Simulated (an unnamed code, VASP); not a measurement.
**Cross-check of HgS (Metacinnabar) between VASP and the unnamed code**

Wanted: the spread between two codes on one cell, functional and k mesh. The cell is taken from a series of VASP runs on this material, whose earlier steps may have relaxed, scaled or displaced it; both programs get it as it stands.

Method: plane waves, with VASP 6.6.1 beside it; band structure at HSE06, spin-orbit coupling, in the unnamed code.

## 1. The structure

Symmetry: F-43m, No. 216, cubic system. The conventional cell has a = 5.852 Å, b = 5.852 Å, c = 5.852 Å, α = 90.00°, β = 90.00°, γ = 90.00°. Nearest to Hg lie 4 S at 2.53 Å. Nearest to S lie 4 Hg at 2.53 Å. Farther neighbours and most contacts between anions are not listed.

Structure file:

```cif
data_structure
_symmetry_space_group_name_H-M 'F-43m'
_symmetry_Int_Tables_number 216
_cell_length_a 5.8517
_cell_length_b 5.8517
_cell_length_c 5.8517
_cell_angle_alpha 90.000
_cell_angle_beta 90.000
_cell_angle_gamma 90.000
_cell_volume 200.38
loop_
_atom_site_label
_atom_site_type_symbol
_atom_site_symmetry_multiplicity
_atom_site_Wyckoff_symbol
_atom_site_fract_x
_atom_site_fract_y
_atom_site_fract_z
_atom_site_occupancy
Hg1 Hg 4 a 0.00000 0.00000 0.00000 1
S1 S 4 c 0.25000 0.25000 0.25000 1
```

## 2. VASP: band structure, HSE06, spin-orbit coupling

Levels along a path test the potential and the projectors away from the mesh points.

Lines of VASP's logs that name or quote its potential files are left out.

The run reads the wave functions of an earlier VASP run, which isn't shown here.

The input, INCAR:

```
SYSTEM = HgS
PREC = Accurate
ENCUT = 350
EDIFF = 1E-06
NELM = 100
ISMEAR = 0
SIGMA = 0.03
LREAL = .FALSE.
ALGO = Normal
LHFCALC = .TRUE.
AEXX = 0.25
GGA = PE
HFSCREEN = 0.2
LASPH = .TRUE.
LNONCOLLINEAR = .TRUE.
MAGMOM = 0 0 0 0 0 0
NBANDS = 30
GGA_COMPAT = .FALSE.
LSORBIT = .TRUE.
PRECFOCK = Fast
LORBIT = 11
LWAVE = .FALSE.
LCHARG = .FALSE.
KPAR = 4
```

The input, POSCAR:

```
HgS
1.0
    0.0000000000      2.9258500000      2.9258500000
    2.9258500000      0.0000000000      2.9258500000
    2.9258500000      2.9258500000      0.0000000000
Hg S
1 1
Direct
    0.0000000000      0.0000000000      0.0000000000
    0.7500000000      0.7500000000      0.7500000000
```

The input, KPOINTS:

```
Automatic mesh
0
Gamma
4 4 4
0 0 0
```

The input, KPOINTS_OPT:

```
Line mode
10
Line-mode
Reciprocal
  0.00000000   0.00000000   0.00000000 GAMMA
  0.50000000   0.00000000   0.50000000 X

  0.50000000   0.00000000   0.50000000 X
  0.50000000   0.25000000   0.75000000 W

  0.50000000   0.25000000   0.75000000 W
  0.37500000   0.37500000   0.75000000 K

  0.37500000   0.37500000   0.75000000 K
  0.00000000   0.00000000   0.00000000 GAMMA

  0.00000000   0.00000000   0.00000000 GAMMA
  0.50000000   0.50000000   0.50000000 L

  0.50000000   0.50000000   0.50000000 L
  0.62500000   0.25000000   0.62500000 U

  0.62500000   0.25000000   0.62500000 U
  0.50000000   0.25000000   0.75000000 W

  0.50000000   0.25000000   0.75000000 W
  0.50000000   0.50000000   0.50000000 L

  0.50000000   0.50000000   0.50000000 L
  0.37500000   0.37500000   0.75000000 K

  0.62500000   0.25000000   0.62500000 U
  0.50000000   0.00000000   0.50000000 X
```

Potentials, in the order of the species: Hg and S (PBE family, release 64).

Started as:

```
$ mpirun -np 4 vasp_ncl
```

Numbers of over 12 decimals in the logs are rounded to 6 here.

The log of the run:

```text
[banner, memory and clock lines left out]
running    4 mpi-ranks, on    1 nodes
 distrk:  each k-point on    1 cores,    4 groups
 distr:  one band on    1 cores,    1 groups

 POSCAR found type information on POSCAR HgS
 POSCAR found :  2 types and       2 ions
 LDA part: xc-table for (Slater+PW92), standard interpolation
 found WAVECAR, reading the header
 POSCAR, INCAR and KPOINTS ok, starting setup
 FFT: planning ... GRIDC
 FFT: planning ... GRID_SOFT
 FFT: planning ... GRID
 reading WAVECAR
 the WAVECAR file was read successfully
 initial charge from wavefunction
 entering main loop
       N       E                     dE             d eps       ncg     rms          rms(c)
DAV:   1    -0.612907703941E+01   -0.61291E+01   -0.96539E-01   618   0.127E+01    0.410E+00
DAV:   2    -0.612283721340E+01    0.62398E-02   -0.13329E-01   660   0.419E+00    0.209E+00
DAV:   3    -0.611494038614E+01    0.78968E-02   -0.18286E-02   678   0.153E+00    0.121E+00
DAV:   4    -0.611399535685E+01    0.94503E-03   -0.25876E-03   684   0.450E-01    0.741E-01
DAV:   5    -0.611389638446E+01    0.98972E-04   -0.34468E-04   690   0.144E-01    0.448E-01
DAV:   6    -0.611385981299E+01    0.36571E-04   -0.37103E-05   690   0.514E-02    0.262E-01
DAV:   7    -0.611384621156E+01    0.13601E-04   -0.12474E-05   666   0.274E-02    0.152E-01
DAV:   8    -0.611384457225E+01    0.16393E-05   -0.58373E-06   660   0.171E-02    0.893E-02
DAV:   9    -0.611384565670E+01   -0.10844E-05   -0.21661E-06   666   0.107E-02    0.537E-02
DAV:  10    -0.611384686737E+01   -0.12107E-05   -0.89794E-07   550   0.704E-03    0.326E-02
DAV:  11    -0.611384766801E+01   -0.80064E-06   -0.45992E-07   502   0.507E-03
   1 F= -.61138477E+01 E0= -.61138477E+01  d E =-.597360E-16  mag=    -0.0000     0.0000     0.0000
 Start KPOINTS_OPT (optional k-point list driver)
k-point batch [1-10\100]
       N       E                     dE             ncg
DAV:   1     0.409806691517E+03   -0.18402E+04      608
DAV:   2    -0.795899133286E+03   -0.12057E+04      690
DAV:   3    -0.868485462028E+03   -0.72586E+02      718
DAV:   4    -0.869700674166E+03   -0.12152E+01      702
DAV:   5    -0.869713908713E+03   -0.13235E-01      700
DAV:   6    -0.869714168970E+03   -0.26026E-03      690
DAV:   7    -0.869714176228E+03   -0.72581E-05      636
DAV:   8    -0.869714176511E+03   -0.28321E-06      556
[...]
k-point batch [91-100\100]
       N       E                     dE             ncg
DAV:   1     0.296896267941E+03   -0.45061E+04      600
DAV:   2    -0.872062494760E+03   -0.11690E+04      672
DAV:   3    -0.934833885733E+03   -0.62771E+02      748
DAV:   4    -0.935850923725E+03   -0.10170E+01      726
DAV:   5    -0.935860898634E+03   -0.99749E-02      758
DAV:   6    -0.935861049107E+03   -0.15047E-03      738
DAV:   7    -0.935861052113E+03   -0.30054E-05      724
DAV:   8    -0.935861052178E+03   -0.65616E-07      532
```

OUTCAR, selected parts (step 2):

```text
ion  position               nearest neighbor table
   1  0.000  0.000  0.000-   2 2.53   2 2.53   2 2.53   2 2.53
   2  0.750  0.750  0.750-   1 2.53   1 2.53   1 2.53   1 2.53

  LATTYP: Found a face centered cubic cell.
 ALAT       =     5.8517000000

 Subroutine GETGRP returns: Found 24 space group operations
 (whereof 24 operations were pure point group operations)

The static configuration has the point symmetry T_d .

 Found     10 irreducible k-points:

   k-points           NKPTS =     10   k-points in BZ     NKDIM =     64   number of bands    NBANDS=     30

   dimension x,y,z NGX =    28 NGY =   28 NGZ =   28
   dimension x,y,z NGXF=    56 NGYF=   56 NGZF=   56

   ENCUT  =  350.0 eV  25.72 Ry    5.07 a.u.   6.31  6.31  6.31*2*pi/ulx,y,z

   NELECT =      18.0000    total number of electrons

 k-points in reciprocal lattice and weights: Automatic mesh
   0.00000000  0.00000000  0.00000000       0.016
   0.25000000  0.00000000  0.00000000       0.062
  -0.25000000  0.00000000  0.00000000       0.062
   0.50000000  0.00000000  0.00000000       0.062
   0.25000000  0.25000000  0.00000000       0.094
   0.50000000  0.25000000  0.00000000       0.188
   0.50000000 -0.25000000  0.00000000       0.188
  -0.25000000  0.25000000  0.00000000       0.188
   0.50000000  0.50000000  0.00000000       0.047
  -0.25000000  0.50000000  0.25000000       0.094

  exchange ACFDT corr.  =         0.00000000  see jH, gK, PRB 81, 115126

 average (electrostatic) potential at core
       1 -35.3770       2 -85.6491

 E-fermi :   1.7767

 k-point     1 :       0.0000    0.0000    0.0000
  band No.  band energies     occupation
    ...
     14       1.5310      1.00000
     15       1.5311      1.00000
     16       1.5311      1.00000
     17       1.6148      1.00000
     18       1.6148      1.00000
     19       2.0285      0.00000
     20       2.0285      0.00000
     21       7.7235      0.00000
     22       7.7235      0.00000
     23       9.0262      0.00000
    ...

 k-point     2 :       0.2500    0.0000    0.0000
  band No.  band energies     occupation
    ...
     14      -1.5536      1.00000
     15       0.9104      1.00000
     16       1.0209      1.00000
     17       1.0209      1.00000
     18       1.0695      1.00000
     19       3.9059      0.00000
     20       3.9059      0.00000
     21       8.0607      0.00000
     22       8.0607      0.00000
     23       8.9872      0.00000
    ...

 k-point     3 :      -0.2500    0.0000    0.0000
  band No.  band energies     occupation
    ...
     14      -1.5536      1.00000
     15       0.9104      1.00000
     16       1.0209      1.00000
     17       1.0209      1.00000
     18       1.0695      1.00000
     19       3.9059      0.00000
     20       3.9059      0.00000
     21       8.0607      0.00000
     22       8.0607      0.00000
     23       8.9872      0.00000
    ...

  energy-cutoff  :      350.00
  volume of cell :       50.09
      direct lattice vectors                 reciprocal lattice vectors
     0.000000000  2.925850000  2.925850000    -0.170890510  0.170890510  0.170890510
     2.925850000  0.000000000  2.925850000     0.170890510 -0.170890510  0.170890510
     2.925850000  2.925850000  0.000000000     0.170890510  0.170890510 -0.170890510

 POSITION                                       TOTAL-FORCE (eV/Angst)
 -----------------------------------------------------------------------------------
      0.00000      0.00000      0.00000         0.000000     -0.000000      0.000000
      4.38877      4.38877      4.38877        -0.000000      0.000000     -0.000000
 -----------------------------------------------------------------------------------
    total drift:                               -0.000009     -0.000007     -0.000001

  FREE ENERGIE OF THE ION-ELECTRON SYSTEM (eV)
  ---------------------------------------------------
  free  energy   TOTEN  =        -6.1138476680 eV

  energy  without entropy=       -6.1138476680  energy(sigma->0) =       -6.11384767

 Spin-Orbit-Coupling matrix elements
 Ion:    1  E_soc:     -0.5490541
 Ion:    2  E_soc:     -0.0025104

 total charge
# of ion       s       p       d       tot
------------------------------------------
    1        0.626   0.439   9.444  10.509
    2        1.321   2.366   0.000   3.687
--------------------------------------------------
tot          1.947   2.806   9.444  14.197

 magnetization (x)
# of ion       s       p       d       tot
------------------------------------------
    1        0.000   0.000  -0.000  -0.000
    2        0.000   0.000   0.000   0.000
--------------------------------------------------
tot          0.000   0.000  -0.000   0.000

 magnetization (y)
# of ion       s       p       d       tot
------------------------------------------
    1        0.000   0.000   0.000   0.000
    2        0.000  -0.000   0.000  -0.000
--------------------------------------------------
tot          0.000   0.000   0.000   0.000

 magnetization (z)
# of ion       s       p       d       tot
------------------------------------------
    1       -0.000   0.000  -0.000   0.000
    2        0.000   0.000   0.000   0.000
--------------------------------------------------
tot          0.000   0.000  -0.000   0.000

[... 3 further parts left out ...]
```

The k-mesh is coarse for exact exchange; levels may shift by about 0.1 eV on a finer one.

[end of part 1 of 2]

[Lines on the potential files, build, host, timing and source positions are cut from VASP's logs without a mark.]

[Logs are printed without paths, hosts, clocks, repeated set-up lines and the standing remarks that a program may print on its own settings, such as how far it seeks lower states.]

[Hosts, paths, dates, database ids (printed as entryN), source tags and the programs' standing remarks are cut or masked in the printed files.]
